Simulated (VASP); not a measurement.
**K2TiF6: single point with r2SCAN**

The system is K2TiF6.

```xyz
9
Lattice="5.7960 0.0000 0.0000 -2.8980 5.0194 0.0000 0.0000 0.0000 4.7205" Properties=species:S:1:pos:R:3 pbc="T T T"
K     0.0000    3.3463    3.2872
K     2.8980    1.6731    1.4333
Ti    0.0000    0.0000    0.0000
F    -1.5494    4.2409    1.0488
F     0.0000    1.5572    1.0488
F     1.5494    4.2409    1.0488
F     4.4474    0.7786    3.6717
F     1.3485    0.7786    3.6717
F     2.8980    3.4623    3.6717
```

```yaml
Program: VASP 6.6.1
Task: single point
Functional: r2SCAN
Potentials_or_basis: VASP PAW PBE potentials, release 64 (K_sv, Ti_sv, F)
Cutoff: 520 eV
k_mesh: 6 × 6 × 6
Occupations: gaussian, width 0.02 eV
Spin: no spin polarisation
```

* Pressure: -1.2 GPa
* Largest force: 0.152 eV/Å
* Band gap on the k mesh: 5.48 eV (least direct gap 5.50 eV)

Forces on the atoms (eV/Å):
```
K    0.000  0.000 -0.007
K    0.000  0.000  0.007
Ti   0.000  0.000  0.000
F    0.107 -0.062  0.089
F    0.000  0.123  0.089
F   -0.107 -0.062  0.089
F   -0.107  0.062 -0.089
F    0.107  0.062 -0.089
F    0.000 -0.123 -0.089
```

Stress tensor (GPa, compression positive):
```
-1.19  0.00  0.00
 0.00 -1.19  0.00
 0.00  0.00 -1.30
```

Levels at points of the mesh, in eV from the valence-band top:
| k point | band 34 | band 35 | band 36 | band 37 | band 38 | band 39 |
| --- | --- | --- | --- | --- | --- | --- |
| (0.00, 0.00, 0.00) | -0.06 | -0.06 | -0.02 | 5.48 | 5.54 | 5.54 |
| (0.50, 0.00, 0.00) | -0.21 | -0.19 | -0.05 | 5.52 | 5.58 | 5.64 |
| (0.00, 0.00, 0.50) | -0.15 | -0.03 | -0.03 | 5.53 | 5.53 | 5.54 |
| (0.50, 0.00, 0.50) | -0.29 | -0.22 | -0.03 | 5.50 | 5.59 | 5.63 |

It took 16 min on 1 thread of AMD EPYC 9R45 96-Core Processor (Zen 5), with other jobs on the host, peak memory 0.38 GiB.

Caveat: the PAW data sets were made with another functional, which shifts forces and pressure a little. A k mesh can miss the band edges.
